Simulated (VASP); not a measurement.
# LaZn (Pm-3m) in VASP: a series of runs

One crystal, LaZn, is run at these levels: vdW-DF-cx, PBE; tasks: atomic charges, single point.

Program: VASP 6.6.1. These are calculated values, not measurements. Logs are shortened: lines on timing, memory, paths and dates and some standing lists are left out, and cuts for length are marked.

## Step 1: The structure

Symmetry: Pm-3m, No. 221, cubic system. The conventional cell has a = 3.750 Å, b = 3.750 Å, c = 3.750 Å, α = 90.00°, β = 90.00°, γ = 90.00°. Around La (site symmetry m-3m) lie 8 Zn at 3.25 Å. Zn (site symmetry m-3m) has 8 La at 3.25 Å as nearest neighbours.

## Step 2: Atomic charges, vdW-DF-cx, spin-orbit coupling, no magnetisation

File INCAR:

```
SYSTEM = LaZn
AGGAC    = 0.0          
ALGO     = Fast           ! electronic algorithm
EDIFF    = 1E-7           ! SCF threshold, eV
ENCUT    = 250            ! plane-wave cutoff, eV
GGA      = CX             ! functional
GGA_COMPAT= .FALSE.      
ISIF     = 2              ! what is computed and relaxed
ISMEAR   = 0              ! smearing method
LASPH    = .TRUE.         ! aspherical terms in the spheres
LCHARG   = .FALSE.        ! write CHGCAR
LMAXMIX  = 6              ! l up to which the mixer works
LNONCOLLINEAR= .TRUE.         ! non-collinear magnetism
LORBIT   = 10             ! projections on sites
LREAL    = .FALSE.        ! projectors in reciprocal space
LSORBIT  = .TRUE.         ! spin-orbit coupling
LUSE_VDW = .TRUE.       
LWAVE    = .FALSE.        ! write WAVECAR
MAGMOM   = 0 0 0 0 0 0    ! initial moments
NELECT   = 23.02        
NELM     = 100            ! most SCF steps
PREC     = Accurate       ! precision mode
SIGMA    = 0.05           ! smearing width, eV
```

File KPOINTS:

```
k-points
0
G
  5 5 5
  0 0 0
```

File POSCAR:

```
LaZn
1.0
    3.7500000000      0.0000000000      0.0000000000
    0.0000000000      3.7500000000      0.0000000000
    0.0000000000      0.0000000000      3.7500000000
La Zn
1 1
Direct
    0.5000000000      0.5000000000      0.5000000000
    0.0000000000      0.0000000000      0.0000000000
```

Potentials or basis: VASP PAW PBE potentials, release 64 (La, Zn).

The run is started by

```sh
$ cat potpaw_PBE.64/La/POTCAR potpaw_PBE.64/Zn/POTCAR > POTCAR
$ mpirun -np 1 vasp_ncl > vasp.out
```

OUTCAR:

```text
SYSTEM = LaZn
   EDIFF = 1E-7
   ENCUT = 250
   GGA = CX
   ISIF = 2
   ISMEAR = 0
   LASPH = .TRUE.
   LNONCOLLINEAR = .TRUE.
   LORBIT = 10
   LREAL = .FALSE.
   LSORBIT = .TRUE.
   NELECT = 23.02
   NELM = 100
   PREC = Accurate

 ion  position               nearest neighbor table
   1  0.500  0.500  0.500-   2 3.25   2 3.25   2 3.25   2 3.25   2 3.25   2 3.25   2 3.25   2 3.25

   2  0.000  0.000  0.000-   1 3.25   1 3.25   1 3.25   1 3.25   1 3.25   1 3.25   1 3.25   1 3.25

  LATTYP: Found a simple cubic cell.
 ALAT       =     3.7500000000

  Lattice vectors:

 A1 = (   3.7500000000,   0.0000000000,   0.0000000000)
 A2 = (   0.0000000000,   3.7500000000,   0.0000000000)
 A3 = (   0.0000000000,   0.0000000000,   3.7500000000)

Analysis of symmetry for initial positions (statically):
=====================================================================
 Subroutine PRICEL returns:
 Original cell was already a primitive cell.

 Routine SETGRP: Setting up the symmetry group for a
 simple cubic supercell.

 Subroutine GETGRP returns: Found 48 space group operations
 (whereof 48 operations were pure point group operations)
 out of a pool of 48 trial point group operations.

The static configuration has the point symmetry O_h .

Analysis of symmetry for dynamics (positions and initial velocities):
=====================================================================
 Subroutine PRICEL returns:
 Original cell was already a primitive cell.

 Routine SETGRP: Setting up the symmetry group for a
 simple cubic supercell.

 Subroutine GETGRP returns: Found 48 space group operations
 (whereof 48 operations were pure point group operations)
 out of a pool of 48 trial point group operations.

The dynamic configuration has the point symmetry O_h .

Analysis of structural, dynamic, and magnetic symmetry:
=====================================================================
 Subroutine PRICEL returns:
 Original cell was already a primitive cell.

 Routine SETGRP: Setting up the symmetry group for a
 simple cubic supercell.

 Subroutine GETGRP returns: Found 48 space group operations
 (whereof 48 operations were pure point group operations)
 out of a pool of 48 trial point group operations.

The overall configuration has the point symmetry O_h .

 Subroutine INISYM returns: Found 48 space group operations
 (whereof 48 operations are pure point group operations),
 and found     1 'primitive' translations

----------------------------------------------------------------------------------------

                                     Primitive cell

  volume of cell :      52.7344

  direct lattice vectors                    reciprocal lattice vectors
     3.750000000  0.000000000  0.000000000     0.266666667  0.000000000  0.000000000
     0.000000000  3.750000000  0.000000000     0.000000000  0.266666667  0.000000000
     0.000000000  0.000000000  3.750000000     0.000000000  0.000000000  0.266666667

  length of vectors
     3.750000000  3.750000000  3.750000000     0.266666667  0.266666667  0.266666667

  position of ions in fractional coordinates (direct lattice)
     0.500000000  0.500000000  0.500000000
     0.000000000  0.000000000  0.000000000

  ion indices of the primitive-cell ions
   primitive index   ion index
                 1           1
                 2           2

[... 75 lines left out ...]
     AMIX     =   0.40;   BMIX     =  1.00
     AMIX_MAG =   1.60;   BMIX_MAG =  1.00
  volume/ion in A,a.u.               =      26.37       177.93
  Fermi-wavevector in a.u.,A,eV,Ry     =   1.241877  2.346808 20.983709  1.542259
  Thomas-Fermi vector in A             =   2.376256
   LORBIT       =     10    0 simple, 1 ext, 2 COOP (PROOUT), +10 PAW based schemes
   GGA     = CX    functional components
   LHFCALC =     F    Hartree Fock is set to
   AEXX    =    0.0000 exact exchange contribution
   IVDW_NL    =     1    kernel type
   BPARAM     = 6.3000
   IVDW    =     0    specifies the selected vdW correction
   LEPSILON=     F    determine dielectric tensor
   LRPA    =     F    only Hartree local field effects (RPA)
 RMM-DIIS sequential band-by-band and
 Gauss-broadening in eV      SIGMA  =   0.05
  energy-cutoff  :      250.00
  volume of cell :       52.73
 maximum number of plane-waves:       958
 NGX is ok and might be reduce to    20
   NGX =  9   NGY =  9   NGZ =  9

 number of electron      23.0200149 magnetization       0.0000000      0.0000000      0.0000000

 number of electron      23.0200149 magnetization       0.0000000      0.0000000     -0.0000000

 number of electron      23.0200149 magnetization      -0.0000000      0.0000000     -0.0000000

 Free energy of the ion-electron system (eV)
  ---------------------------------------------------
  ext. energy  EPLUGINS =         0.00000000
  ---------------------------------------------------
  free energy    TOTEN  =        -1.85850397 eV

  energy without entropy =       -1.85382123  energy(sigma->0) =       -1.85616260

 E-fermi :   6.1865     XC(G=0): -10.2032

 val. band max:        6.1809685601   @ k =   0.2000   0.2000   0.2000
 cond. band min:       6.1956208714   @ k =   0.4000   0.0000   0.0000
 fundamental gap:      0.0146523112
 Fermi energy:         6.1864812103

 k-point     1 :       0.0000    0.0000    0.0000
  band No.  band energies     occupation
      1     -26.6640      1.00000
      2     -26.6640      1.00000
      3     -11.6806      1.00000
      4     -11.6806      1.00000
      5      -9.2798      1.00000
      6      -9.2798      1.00000
[... 319 lines left out ...]
     29       7.9760      0.00000
     30       8.1234      0.00000

------------------------ aborting loop because EDIFF is reached ----------------------------------------

  FORCE on cell =-STRESS in cart. coord.  units (eV):
  Direction    XX          YY          ZZ          XY          YZ          ZX
  --------------------------------------------------------------------------------------
  -------------------------------------------------------------------------------------
  Total       -1.6698695     -1.6698695     -1.6698695      0.0000000      0.0000000      0.0000000
  in kB      -50.7340245    -50.7340245    -50.7340245      0.0000000      0.0000000      0.0000000
  external PRESSURE =     -50.7340245 kB  Pullay stress =       0.0000000 kB

 VOLUME and BASIS-vectors are now :
 -----------------------------------------------------------------------------
  energy-cutoff  :      250.00
  volume of cell :       52.73
      direct lattice vectors                 reciprocal lattice vectors
     3.750000000  0.000000000  0.000000000     0.266666667  0.000000000  0.000000000
     0.000000000  3.750000000  0.000000000     0.000000000  0.266666667  0.000000000
     0.000000000  0.000000000  3.750000000     0.000000000  0.000000000  0.266666667

 POSITION                                       TOTAL-FORCE (eV/Angst)
 -----------------------------------------------------------------------------------
      1.87500      1.87500      1.87500         0.000000      0.000000      0.000000
      0.00000      0.00000      0.00000         0.000000      0.000000      0.000000
 -----------------------------------------------------------------------------------
    total drift:                               -0.000000      0.000000     -0.000000

  FREE ENERGIE OF THE ION-ELECTRON SYSTEM (eV)
  ---------------------------------------------------
  free  energy   TOTEN  =        -1.8585039689 eV

  energy  without entropy=       -1.8538212283  energy(sigma->0) =       -1.85616260

Total vdW correction in eV:      3.7906913

 Spin-Orbit-Coupling matrix elements

 Ion:    1  E_soc:     -0.5920177
 l=   1
     0.0000000    -0.0976854    -0.0976854
    -0.0976854     0.0000000    -0.0976854
    -0.0976854    -0.0976854     0.0000000
 l=   2
     0.0000000    -0.0001470     0.0000000    -0.0001470    -0.0006959
    -0.0001470     0.0000000    -0.0005219    -0.0001470    -0.0001740
     0.0000000    -0.0005219     0.0000000    -0.0005219     0.0000000
    -0.0001470    -0.0001470    -0.0005219     0.0000000    -0.0001740
    -0.0006959    -0.0001740     0.0000000    -0.0001740     0.0000000
 l=   3
     0.0000000    -0.0000232     0.0000000     0.0000000     0.0000000     0.0000034    -0.0000818
    -0.0000232     0.0000000    -0.0000386     0.0000000    -0.0000386    -0.0000618    -0.0000232
     0.0000000    -0.0000386     0.0000000    -0.0000377     0.0000023    -0.0000452     0.0000000
     0.0000000     0.0000000    -0.0000377     0.0000000    -0.0000377     0.0000000     0.0000000
     0.0000000    -0.0000386     0.0000023    -0.0000377     0.0000000    -0.0000452     0.0000000
     0.0000034    -0.0000618    -0.0000452     0.0000000    -0.0000452     0.0000000     0.0000034
    -0.0000818    -0.0000232     0.0000000     0.0000000     0.0000000     0.0000034     0.0000000

 Ion:    2  E_soc:     -0.0084783
 l=   1
     0.0000000    -0.0004045    -0.0004045
    -0.0004045     0.0000000    -0.0004045
    -0.0004045    -0.0004045     0.0000000
 l=   2
     0.0000000    -0.0002278     0.0000000    -0.0002278    -0.0007808
    -0.0002278     0.0000000    -0.0005856    -0.0002278    -0.0001952
     0.0000000    -0.0005856     0.0000000    -0.0005856     0.0000000
    -0.0002278    -0.0002278    -0.0005856     0.0000000    -0.0001952
    -0.0007808    -0.0001952     0.0000000    -0.0001952     0.0000000
 l=   3
     0.0000000     0.0000000     0.0000000     0.0000000     0.0000000     0.0000000     0.0000000
     0.0000000     0.0000000     0.0000000     0.0000000     0.0000000     0.0000000     0.0000000
     0.0000000     0.0000000     0.0000000     0.0000000     0.0000000     0.0000000     0.0000000
     0.0000000     0.0000000     0.0000000     0.0000000     0.0000000     0.0000000     0.0000000
     0.0000000     0.0000000     0.0000000     0.0000000     0.0000000     0.0000000     0.0000000
     0.0000000     0.0000000     0.0000000     0.0000000     0.0000000     0.0000000     0.0000000
     0.0000000     0.0000000     0.0000000     0.0000000     0.0000000     0.0000000     0.0000000

 total charge

# of ion       s       p       d       f       tot
--------------------------------------------------
    1        2.039   5.583   0.820   0.104   8.546
    2        0.705   0.360   9.708   0.000  10.773
--------------------------------------------------
tot          2.744   5.943  10.528   0.104  19.318

 magnetization (x)

# of ion       s       p       d       f       tot
--------------------------------------------------
    1       -0.000  -0.000   0.000  -0.000  -0.000
    2        0.000   0.000   0.000   0.000   0.000
--------------------------------------------------
tot         -0.000   0.000   0.000  -0.000  -0.000

 magnetization (y)

# of ion       s       p       d       f       tot
--------------------------------------------------
    1       -0.000  -0.000   0.000  -0.000  -0.000
    2        0.000  -0.000  -0.000   0.000  -0.000
--------------------------------------------------
tot         -0.000  -0.000  -0.000  -0.000  -0.000

 magnetization (z)

# of ion       s       p       d       f       tot
--------------------------------------------------
    1       -0.000   0.000   0.000   0.000  -0.000
    2        0.000  -0.000  -0.000   0.000  -0.000
--------------------------------------------------
tot         -0.000  -0.000  -0.000   0.000  -0.000
```

It took 2 min on 1 thread of AMD EPYC 7R13 (Zen 3), shared host; peak memory 0.26 GiB.

The run converged, but a check on its numbers failed (symmetry, net force, bounds or a known fault of this set-up), so they aren't taken as properties of the crystal.

Caveat: the cell is charged against a uniform background, so pressure and absolute levels hang on convention; the cutoff lies under the usual one of these potentials, so the numbers hold a large basis-set error; the PAW data sets were made with another functional, which shifts forces and pressure a little.

[end of part 1 of 2]
